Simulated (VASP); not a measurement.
## MoS$_{2}$ in VASP 6.6.1, single-point calculation

INCAR

```
IBRION = -1
NELM = 97
LWAVE = .FALSE.
ISMEAR = -5
LREAL = .FALSE.
NBANDS = 20
NSW = 0
LCHARG = .FALSE.
GGA = PE
PREC = Accurate
EDIFF = 1E-7
LASPH = .TRUE.
ISIF = 2
SIGMA = 0.02
ENCUT = 520
```

KPOINTS

```
KPOINTS created by Atomic Simulation Environment
0
Gamma
1 1 1
0 0 0
```

POSCAR

```
Mo S
 1.0000000000000000
     3.1709589631696486    0.0000000000000000    0.0000000000000000
    -1.5854794815848243    2.7461310164628805    0.0000000000000000
     0.0000000000000000    0.0000000000000000    6.8100136477380895
 Mo  S
   1   2
Cartesian
  0.0000000000000000 -0.0000000000000001  0.0000000000000000
  0.0000000000000001  1.8307540109752536  1.5562807339152809
  0.0000000000000001  1.8307540109752536  5.2537329138228088
```

The recommended PBE PAW datasets give the neutral cell 26 valence electrons.

Command

```
mpirun -np 1 vasp_std
```

Standard output (part)

```
POSCAR found type information on POSCAR MoS
 POSCAR found :  2 types and       3 ions
 LDA part: xc-table for (Slater+PW92), standard interpolation
|     EEEEEEE  RRRRRR   RRRRRR   OOOOOOO  RRRRRR      ###     ###     ###     |
|     E        R     R  R     R  O     O  R     R     ###     ###     ###     |
|     E        R     R  R     R  O     O  R     R     ###     ###     ###     |
|     EEEEE    RRRRRR   RRRRRR   O     O  RRRRRR       #       #       #      |
|     E        R    R   R    R   O     O  R    R      ###     ###     ###     |
|     EEEEEEE  R     R  R     R  OOOOOOO  R     R     ###     ###     ###     |
|     IBZKPT: tetrahedron method fails for NKPT<4. NKPT = 1                   |
|       ---->  I REFUSE TO CONTINUE WITH THIS SICK JOB ... BYE!!! <----       |
```

VASP stopped before the first electronic step.

Task: Find the fault in these files.

Result: Tetrahedra on too few k points. VASP stopped before the first electronic step.

Run time: the VASP run behind this (3 atoms in its input) lasted 0.9 s of wall time on one MPI rank of Intel Xeon Platinum 8488C. The host was shared, so the time is rough.
